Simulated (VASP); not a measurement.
# CdI2 in VASP: a series of runs

CdI2 is run at these levels: PBEsol+D3(BJ); tasks: single point, relaxation of the atoms.

All numbers are computed with VASP 6.6.1; they aren't measurements. Logs are shortened: lines on timing, memory, paths and dates and some standing lists are left out, and cuts for length are marked.

### Step 1. The cell of the first run

The cell holds a slab with vacuum, 3 atoms: a = 4.159 Å, b = 4.159 Å, c = 18.419 Å, α = 90.00°, β = 90.00°, γ = 120.00°.

### Step 2. Single point, PBEsol+D3(BJ)

INCAR reads:

```
PREC     = Accurate       # precision mode
ENCUT    = 400            # plane-wave cutoff, eV
EDIFF    = 1E-6           # SCF threshold, eV
ISMEAR   = -1             # smearing method
SIGMA    = 0.02           # smearing width, eV
LREAL    = F              # projectors in reciprocal space
LASPH    = T              # aspherical terms in the spheres
NELM     = 120            # most SCF steps
ALGO     = Normal         # electronic algorithm
ISIF     = 2              # what is computed and relaxed
LWAVE    = F              # write WAVECAR
LCHARG   = F              # write CHGCAR
GGA      = PS             # functional
IVDW     = 12             # dispersion correction
NBANDS   = 20             # bands
GGA_COMPAT= F            
NELMDL   = -8
```

KPOINTS reads:

```
regular mesh
0
Gamma
  6 6 1
```

POSCAR reads:

```
CdI2
1.0
    4.1591200002      0.0000000000      0.0000000000
   -2.0795600001      3.6019035775      0.0000000000
    0.0000000000      0.0000000000     18.4185256000
I Cd
2 1
Direct
    0.3333333333      0.6666666667      0.5934326668
    0.6666666667      0.3333333333      0.4065673332
    0.0000000000      0.0000000000      0.5000000000
```

Potentials or basis: VASP PAW PBE potentials, release 64 (I, Cd).

On the command line:

```sh
$ cat potpaw_PBE.64/I/POTCAR potpaw_PBE.64/Cd/POTCAR > POTCAR
$ mpirun -np 1 vasp_std > vasp.out
```

OUTCAR:

```text
PREC = Accurate
   ENCUT = 400
   EDIFF = 1E-6
   ISMEAR = -1
   LREAL = F
   LASPH = T
   NELM = 120
   ISIF = 2
   GGA = PS
   IVDW = 12
   NELMDL = -8
 IVDW          = 12

 ion  position               nearest neighbor table
   1  0.333  0.667  0.593-   3 2.95   3 2.95   3 2.95
   2  0.667  0.333  0.407-   3 2.95   3 2.95   3 2.95
   3  0.000  0.000  0.500-   1 2.95   2 2.95   1 2.95   2 2.95   2 2.95   1 2.95

  LATTYP: Found a hexagonal cell.
 ALAT       =     4.1591200002
 C/A-ratio  =     4.4284669832

  Lattice vectors:

 A1 = (   4.1591200002,   0.0000000000,   0.0000000000)
 A2 = (  -2.0795600001,   3.6019035775,   0.0000000000)
 A3 = (   0.0000000000,   0.0000000000,  18.4185256000)

Analysis of symmetry for initial positions (statically):
=====================================================================
 Subroutine PRICEL returns:
 Original cell was already a primitive cell.

 Routine SETGRP: Setting up the symmetry group for a
 hexagonal supercell.

 Subroutine GETGRP returns: Found 12 space group operations
 (whereof 12 operations were pure point group operations)
 out of a pool of 24 trial point group operations.

The static configuration has the point symmetry D_3d.

Analysis of symmetry for dynamics (positions and initial velocities):
=====================================================================
 Subroutine PRICEL returns:
 Original cell was already a primitive cell.

 Routine SETGRP: Setting up the symmetry group for a
 hexagonal supercell.

 Subroutine GETGRP returns: Found 12 space group operations
 (whereof 12 operations were pure point group operations)
 out of a pool of 24 trial point group operations.

The dynamic configuration has the point symmetry D_3d.

 Subroutine INISYM returns: Found 12 space group operations
 (whereof 12 operations are pure point group operations),
 and found     1 'primitive' translations

----------------------------------------------------------------------------------------

                                     Primitive cell

  volume of cell :     275.9233

  direct lattice vectors                    reciprocal lattice vectors
     4.159120000  0.000000000  0.000000000     0.240435477  0.138815487  0.000000000
    -2.079560000  3.601903577  0.000000000     0.000000000  0.277630974  0.000000000
     0.000000000  0.000000000 18.418525600     0.000000000  0.000000000  0.054293162

  length of vectors
     4.159120000  4.159120000 18.418525600     0.277630974  0.277630974  0.054293162

  position of ions in fractional coordinates (direct lattice)
     0.333333333  0.666666667  0.593432667
     0.666666667  0.333333333  0.406567333
     0.000000000  0.000000000  0.500000000

  ion indices of the primitive-cell ions
   primitive index   ion index
                 1           1
                 2           2
                 3           3

----------------------------------------------------------------------------------------

 KPOINTS: regular mesh

Automatic generation of k-mesh.
 Grid dimensions read from file:
 generate k-points for:    6    6    1

 Generating k-lattice:

  Cartesian coordinates                     Fractional coordinates (reciprocal lattice)
     0.040072579  0.023135915  0.000000000     0.166666667  0.000000000  0.000000000
     0.000000000  0.046271829  0.000000000     0.000000000  0.166666667  0.000000000
     0.000000000  0.000000000  0.054293162     0.000000000  0.000000000  1.000000000

  Length of vectors
     0.046271829  0.046271829  0.054293162

  Shift w.r.t. Gamma in fractional coordinates (k-lattice)
     0.000000000  0.000000000  0.000000000

 Subroutine IBZKPT returns following result:
 ===========================================

 Found      7 irreducible k-points:

 Following reciprocal coordinates:
            Coordinates               Weight
  0.000000  0.000000  0.000000      1.000000
  0.166667 -0.000000  0.000000      6.000000
  0.333333  0.000000  0.000000      6.000000
  0.500000 -0.000000  0.000000      3.000000
  0.166667  0.166667  0.000000      6.000000
  0.333333  0.166667  0.000000     12.000000
  0.333333  0.333333  0.000000      2.000000
   k-points           NKPTS =      7   k-points in BZ     NKDIM =      7   number of bands    NBANDS=     20
   number of dos      NEDOS =    301   number of ions     NIONS =      3
   total plane-waves  NPLWV =  94080
   dimension x,y,z NGX =    28 NGY =   28 NGZ =  120
   dimension x,y,z NGXF=    56 NGYF=   56 NGZF=  240
   ions per type =               2   1
   NGX,Y,Z   is equivalent  to a cutoff of  11.19, 11.19, 10.83 a.u.
   NGXF,Y,Z  is equivalent  to a cutoff of  22.38, 22.38, 21.66 a.u.
 SYSTEM =  unknown system
   PREC   = accura    normal or accurate (medium, high low for compatibility)
   ISTART =      0    job   : 0-new  1-cont  2-samecut
   ICHARG =      2    charge: 1-file 2-atom 10-const
   ISPIN  =      1    spin polarized calculation?
   LNONCOLLINEAR =      F non collinear calculations
   LSORBIT =      F    spin-orbit coupling
   LASPH  =      T    aspherical Exc in radial PAW
   ENCUT  =  400.0 eV  29.40 Ry    5.42 a.u.   6.78  6.78 30.04*2*pi/ulx,y,z
   NELM   =    120;   NELMIN=  2; NELMDL= -8     # of ELM steps
   EDIFF  = 0.1E-05   stopping-criterion for ELM
   LREAL  =      F    real-space projection
   EDIFFG = 0.1E-04   stopping-criterion for IOM
   NSW    =      0    number of steps for IOM
   IBRION =     -1    ionic relax: 0-MD 1-quasi-New 2-CG
   NFREE  =      0    steps in history (QN), initial steepest desc. (CG)
   ISIF   =      2    stress and relaxation
   ISYM   =      2    0-nonsym 1-usesym 2-fastsym
   POTIM  = 0.5000    time-step for ionic-motion
   TEBEG  =    0.0;   TEEND  =   0.0 temperature during run
   PSTRESS=    0.0 pullay stress
   NELECT =      26.0000    total number of electrons
   NUPDOWN=      -1.0000    fix difference up-down
   EMIN   =  10.00;   EMAX   =-10.00  energy-range for DOS
   EFERMI =   0.00;   METHOD = LEGACY
   ISMEAR =    -1;   SIGMA  =   0.02  broadening in eV -4-tet -1-fermi 0-gaus
   EFERMI_NEDOS =   21; number of points for ismear=-14 and -15
   IALGO  =     38    algorithm
   IMIX   =      4    mixing-type and parameters
     AMIX     =   0.40;   BMIX     =  1.00
     AMIX_MAG =   1.60;   BMIX_MAG =  1.00
  volume/ion in A,a.u.               =      91.97       620.67
  Fermi-wavevector in a.u.,A,eV,Ry     =   0.744966  1.407782  7.550885  0.554974
  Thomas-Fermi vector in A             =   1.840442
   LORBIT       =      0    0 simple, 1 ext, 2 COOP (PROOUT), +10 PAW based schemes
   GGA     = PS    functional components
   LHFCALC =     F    Hartree Fock is set to
   AEXX    =    0.0000 exact exchange contribution
   IVDW    =    12    specifies the selected vdW correction
   LEPSILON=     F    determine dielectric tensor
   LRPA    =     F    only Hartree local field effects (RPA)
 non-spin polarized calculation
  energy-cutoff  :      400.00
  volume of cell :      275.92
 maximum number of plane-waves:      5043
 NGX is ok and might be reduce to    28
   NGX = 13   NGY = 13   NGZ = 61

 number of electron      25.9999984 magnetization

 Free energy of the ion-electron system (eV)
  ---------------------------------------------------
  ext. energy  EPLUGINS =         0.00000000
  ---------------------------------------------------
  free energy    TOTEN  =        -6.33511436 eV

  energy without entropy =       -6.33511436  energy(sigma->0) =       -6.33511436

 E-fermi :  -2.5744     XC(G=0):  -3.7815

 val. band max:       -3.0094987506   @ k =   0.0000   0.0000   0.0000
 cond. band min:      -0.6295537446   @ k =   0.5000  -0.0000   0.0000
 fundamental gap:      2.3799450060
 Fermi energy:        -2.5744279925

 k-point     1 :       0.0000    0.0000    0.0000
  band No.  band energies     occupation
      1     -15.2565      2.00000
      2     -14.7078      2.00000
      3     -10.6472      2.00000
      4     -10.6472      2.00000
      5     -10.5220      2.00000
      6     -10.4242      2.00000
[... 12 lines left out ...]
     19       3.2695      0.00000
     20       3.9856      0.00000

 k-point     2 :       0.1667   -0.0000    0.0000
  band No.  band energies     occupation
      1     -15.1119      2.00000
      2     -14.6644      2.00000
      3     -10.6252      2.00000
      4     -10.5917      2.00000
      5     -10.4889      2.00000
      6     -10.4318      2.00000
[... 12 lines left out ...]
     19       3.6879      0.00000
     20       4.3911      0.00000

 k-point     3 :       0.3333    0.0000    0.0000
  band No.  band energies     occupation
      1     -14.7876      2.00000
      2     -14.5783      2.00000
      3     -10.6048      2.00000
      4     -10.5331      2.00000
      5     -10.4322      2.00000
      6     -10.3802      2.00000
[... 12 lines left out ...]
     19       3.9596      0.00000
     20       4.5161      0.00000

 k-point     4 :       0.5000   -0.0000    0.0000
  band No.  band energies     occupation
      1     -14.6021      2.00000
      2     -14.5359      2.00000
      3     -10.6054      2.00000
      4     -10.5452      2.00000
      5     -10.4214      2.00000
      6     -10.3477      2.00000
[... 12 lines left out ...]
     19       5.2186      0.00000
     20       5.2755      0.00000

 k-point     5 :       0.1667    0.1667    0.0000
  band No.  band energies     occupation
      1     -14.8748      2.00000
      2     -14.5997      2.00000
      3     -10.6002      2.00000
      4     -10.5145      2.00000
      5     -10.4536      2.00000
      6     -10.4106      2.00000
[... 12 lines left out ...]
     19       4.1287      0.00000
     20       4.3915      0.00000

 k-point     6 :       0.3333    0.1667    0.0000
  band No.  band energies     occupation
      1     -14.6072      2.00000
      2     -14.5356      2.00000
      3     -10.5642      2.00000
      4     -10.5059      2.00000
      5     -10.4184      2.00000
      6     -10.3716      2.00000
[... 12 lines left out ...]
     19       4.7253      0.00000
     20       5.3127      0.00000

 k-point     7 :       0.3333    0.3333    0.0000
  band No.  band energies     occupation
      1     -14.5142      2.00000
      2     -14.5142      2.00000
      3     -10.4716      2.00000
      4     -10.4716      2.00000
      5     -10.3957      2.00000
      6     -10.3761      2.00000
[... 12 lines left out ...]
     19       5.2862      0.00000
     20       5.4086      0.00000

------------------------ aborting loop because EDIFF is reached ----------------------------------------

 Edisp (eV)   -0.65038

 E8    (eV) :    -0.4488

  FORCE on cell =-STRESS in cart. coord.  units (eV):
  Direction    XX          YY          ZZ          XY          YZ          ZX
  --------------------------------------------------------------------------------------
  -------------------------------------------------------------------------------------
  Total      -0.05089    -0.05089    -0.04844    -0.00000     0.00000     0.00000
  in kB      -0.29549    -0.29549    -0.28129    -0.00000     0.00000     0.00000
  external pressure =       -0.29 kB  Pullay stress =        0.00 kB

 VOLUME and BASIS-vectors are now :
 -----------------------------------------------------------------------------
  energy-cutoff  :      400.00
  volume of cell :      275.92
      direct lattice vectors                 reciprocal lattice vectors
     4.159120000  0.000000000  0.000000000     0.240435477  0.138815487  0.000000000
    -2.079560000  3.601903577  0.000000000     0.000000000  0.277630974  0.000000000
     0.000000000  0.000000000 18.418525600     0.000000000  0.000000000  0.054293162

 POSITION                                       TOTAL-FORCE (eV/Angst)
 -----------------------------------------------------------------------------------
     -0.00000      2.40127     10.93015         0.000000      0.000000      0.028217
      2.07956      1.20063      7.48837        -0.000000     -0.000000     -0.028217
      0.00000      0.00000      9.20926         0.000000      0.000000     -0.000000
 -----------------------------------------------------------------------------------
    total drift:                                0.000000     -0.000000      0.000000

  FREE ENERGIE OF THE ION-ELECTRON SYSTEM (eV)
  ---------------------------------------------------
  free  energy   TOTEN  =        -6.9854953246 eV

  energy  without entropy=       -6.9854953246  energy(sigma->0) =       -6.98549532
```

Wall time 85 s (1 thread of AMD EPYC 7R43 (Zen 3), shared host); peak memory 0.24 GiB.

What came out:

```
Free energy                : -6.9855 eV
Largest force              : 0.028 eV/Å
Band gap on the k mesh     : 2.38 eV, indirect (least direct gap 2.65 eV)
Dispersion energy per atom : -0.217 eV
```

Forces on the atoms (eV/Å):
```
I    0.000  0.000  0.028
I    0.000  0.000 -0.028
Cd   0.000  0.000  0.000
```

Levels at points of the mesh, in eV from the valence-band top:
| k point | band 11 | band 12 | band 13 | band 14 | band 15 | band 16 |
| --- | --- | --- | --- | --- | --- | --- |
| (0.00, 0.00, 0.00) | -0.32 | 0.00 | 0.00 | 2.95 | 4.41 | 5.85 |
| (0.50, 0.00, 0.00) | -1.46 | -0.59 | -0.27 | 2.38 | 4.94 | 6.06 |

Caveat: the PAW data sets were made with another functional, which shifts forces and pressure a little; spin-orbit coupling is left out, which moves the levels of the heavy elements.

### Step 3. Relaxation of the atoms, PBEsol+D3(BJ)

INCAR reads:

```
SYSTEM = CdI2
ALGO = Normal
EDIFF = 1E-7
EDIFFG = -0.03
ENCUT = 450
GGA = PS
GGA_COMPAT = .FALSE.
IBRION = 2
ISIF = 2
ISMEAR = -1
IVDW = 12
LASPH = .TRUE.
LCHARG = .FALSE.
LREAL = .FALSE.
LWAVE = .FALSE.
NELM = 120
NELMDL = -8
NELMIN = 4
NSW = 65
PREC = Accurate
SIGMA = 0.02
```

KPOINTS reads:

```
k-points
0
G
  6 6 1
  0 0 0
```

POSCAR reads:

```
CdI2
1.0
    4.1591200000      0.0000000000      0.0000000000
   -2.0795600000      3.6019035777      0.0000000000
    0.0000000000      0.0000000000     18.4185256000
I Cd
2 1
Direct
    0.3333333330      0.6666666670      0.5928012830
    0.6666666670      0.3333333330      0.4071987170
    0.0000000000      0.0000000000      0.5000000000
```

Potentials or basis: VASP PAW PBE potentials, release 64 (I, Cd).

On the command line:

```sh
$ cat potpaw_PBE.64/I/POTCAR potpaw_PBE.64/Cd/POTCAR > POTCAR
$ mpirun -np 1 vasp_std > vasp.out
```

It took 2.1 min on 1 thread of AMD EPYC 7R43 (Zen 3), shared host; peak memory 0.31 GiB.

It converged, with:

| Quantity | Value |
| --- | --- |
| Free energy | -6.9865 eV |
| Energy gained by relaxing | 0.5 meV/atom |
| Ionic steps | 3 |
| Band gap on the k mesh | 2.37 eV, indirect (least direct gap 2.65 eV) |
| Dispersion energy per atom | -0.217 eV |

The path:
```
step  energy change (eV)  largest force (eV/Å)  pressure (GPa)
   1              0.0000                0.0926            0.11
   2             -0.0007                0.0677            0.08
   3             -0.0015                0.0011           -0.01
```

Final structure:
```
I Cd
1.0
     4.15912    0.00000    0.00000
    -2.07956    3.60190    0.00000
     0.00000    0.00000   18.41853
I Cd
2 1
Direct
  0.33333 0.66667 0.59370
  0.66667 0.33333 0.40630
  0.00000 0.00000 0.50000
```

Levels at points of the mesh, in eV from the valence-band top:
| k point | band 11 | band 12 | band 13 | band 14 | band 15 | band 16 |
| --- | --- | --- | --- | --- | --- | --- |
| (0.00, 0.00, 0.00) | -0.32 | 0.00 | 0.00 | 2.94 | 4.42 | 5.82 |
| (0.50, 0.00, 0.00) | -1.45 | -0.60 | -0.28 | 2.37 | 4.93 | 6.04 |

Caveat: the PAW data sets were made with another functional, which shifts forces and pressure a little; spin-orbit coupling is left out, which moves the levels of the heavy elements.
